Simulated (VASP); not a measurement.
# Settings for ZnSe: excitations by TDDFT

ZnSe, F-43m (no. 216), 2 atoms in the cell. PBE, TDDFT by the Casida equation; PAW potentials Se_GW, Zn_GW (PBE set). VASP 6.6.1.

Wanted: first bright excitation within 0.05 eV; spectrum broadened by 0.3 eV (imaginary part of ε) within 12 %.

Kernel: local xc kernel.

POSCAR:
```
ZnSe
1.0
    0.0000000000      2.8338000000      2.8338000000
    2.8338000000      0.0000000000      2.8338000000
    2.8338000000      2.8338000000      0.0000000000
Se Zn
1 1
Direct
    0.7500000000      0.7500000000      0.7500000000
    0.0000000000      0.0000000000      0.0000000000
```

The series start from Conduction bands in the pairs: 4; Valence bands in the pairs: 3; Largest pair energy, which also ends the spectrum (eV): 25; Cutoff of the response function (eV): 150; Grid for exchange-like terms: Normal; k mesh: 6 × 6 × 6. Each series keeps the choices made before it, and each single choice may use up half of a tolerance. Times cover all steps of a run.

## Conduction bands in the pairs

| Conduction bands in the pairs | First bright excitation (eV) | Spectrum broadened by 0.3 eV (imaginary part of ε), largest deviation against the largest value | Time (s) |
|---|---|---|---|
| 1 | 1.281 | 47 % | 11 |
| 2 | 1.281 | 21 % | 16 |
| 4 | 1.281 | 6.3 % | 30 |
| 8 (reference) | 1.281 | 0 % | 71 |

Chosen: 8; the next looser run is off by more than half of the tolerance, so convergence isn't shown beyond this value.

## Valence bands in the pairs

| Valence bands in the pairs | First bright excitation (eV) | Spectrum broadened by 0.3 eV (imaginary part of ε), largest deviation against the largest value | Time (s) |
|---|---|---|---|
| 1 | 1.281 | 27 % | 22 |
| 2 | 1.281 | 8.7 % | 38 |
| 3 | 1.281 | 1.4 % | 71 |
| 4 | 1.281 | 1.2 % | 103 |
| 6 (reference) | 1.281 | 0 % | 249 |

Chosen: 3, the loosest value from which every tighter one stays within half of the tolerance.

## Largest pair energy, which also ends the spectrum (eV)

| Largest pair energy, which also ends the spectrum (eV) | First bright excitation (eV) | Spectrum broadened by 0.3 eV (imaginary part of ε), largest deviation against the largest value | Time (s) |
|---|---|---|---|
| 9 | 1.281 | 28 % | 39 |
| 13 | 1.281 | 4.8 % | 45 |
| 18 | 1.281 | 0.25 % | 60 |
| 25 (reference) | 1.281 | 0 % | 71 |

Chosen: 13.

## Cutoff of the response function (eV)

| Cutoff of the response function (eV) | First bright excitation (eV) | Spectrum broadened by 0.3 eV (imaginary part of ε), largest deviation against the largest value | Time (s) |
|---|---|---|---|
| 40 | 1.280 | 1.3 % | 51 |
| 80 | 1.281 | 0.33 % | 51 |
| 150 (reference) | 1.281 | 0 % | 45 |

Chosen: 40.

## Grid for exchange-like terms

| Grid for exchange-like terms | First bright excitation (eV) | Spectrum broadened by 0.3 eV (imaginary part of ε), largest deviation against the largest value | Time (s) |
|---|---|---|---|
| Normal | 1.280 | 0 % | 51 |
| Fast | 1.280 | 0.0087 % | 33 |

Chosen: Fast, the fastest of those that stay within half of the tolerance.

## k mesh

| k mesh | First bright excitation (eV) | Spectrum broadened by 0.3 eV (imaginary part of ε), largest deviation against the largest value | Time (s) |
|---|---|---|---|
| 4 × 4 × 4 | 1.273 | 76 % | 5.3 |
| 6 × 6 × 6 (reference) | 1.280 | 0 % | 33 |

Chosen: 6 × 6 × 6; the next looser run is off by more than half of the tolerance, so convergence isn't shown beyond this value.

## All choices together

| Input | First bright excitation (eV) | Spectrum broadened by 0.3 eV (imaginary part of ε), largest deviation against the largest value | Time (s) |
|---|---|---|---|
| default band counts on the coarsest mesh (naive) | 1.275 | 77 % | 42 |
| chosen settings | 1.280 | 3.1 % | 33 |
| reference settings throughout | 1.281 | 0 % | 249 |

The chosen settings stay within the tolerance of the reference run, but the reference itself isn't shown to be converged in: Conduction bands in the pairs, k mesh.

## The input

INCAR.step1:
```
SYSTEM = ZnSe
PREC = Accurate
ENCUT = 330
ISMEAR = 0
SIGMA = 0.02
EDIFF = 1E-7
LASPH = .True.
KPAR = 4
LWAVE = .True.
LCHARG = .False.
LOPTICS = .True.
ALGO = Normal
NBANDS = 21
NEDOS = 2000
CSHIFT = 0.1
GGA = PE
```

INCAR.step2:
```
SYSTEM = ZnSe
PREC = Accurate
ENCUT = 330
ISMEAR = 0
SIGMA = 0.02
EDIFF = 1E-7
LASPH = .True.
KPAR = 4
LWAVE = .False.
LCHARG = .False.
ALGO = TDHF
NBANDS = 21
NBANDSO = 3
NBANDSV = 8
IBSE = 2
NBSEEIG = 4
LHARTREE = .True.
LADDER = .False.
LFXC = .True.
ENCUTGW = 40
GGA = PE
PRECFOCK = Fast
ANTIRES = 0
OMEGAMAX = 13
CSHIFT = 0.15
NOMEGA = 1000
ISTART = 1
```

KPOINTS:
```
Automatic mesh
0
Gamma
  6 6 6
  0 0 0
```

Commands (each step's output is kept before the next begins):
```
cat potpaw_PBE.64/Se_GW/POTCAR potpaw_PBE.64/Zn_GW/POTCAR > POTCAR
cp INCAR.step1 INCAR
mpirun -np 4 vasp_std > vasp.out
cp INCAR.step2 INCAR
mpirun -np 4 vasp_std > vasp.out
```

Limits: The 6×6×6 mesh is coarse for a spectrum: peaks stand apart that a denser mesh merges, and ε at zero frequency can be far too high; the pairs hold 3 valence and 8 conduction bands, and what lies beyond is missing from ε.

The chosen input took VASP 6.6.1 33 s on 4 cores (AMD EPYC 9R45 (Zen 5)), a shared host.

## An input that fails: OMEGAMAX 0.5

VASP's message: The number of conduction band and valence band pairs is zero. This indicates that NBANDSV or NBANDSO are not properly set up. The VASP default is to set them to the number of occupied orbitals. Try to set them manually. It is also possible that OMEGAMAX is too small; please increase ….

Changes against the starting input:
```
(step 2)
- OMEGAMAX = 25
+ OMEGAMAX = 0.5
```
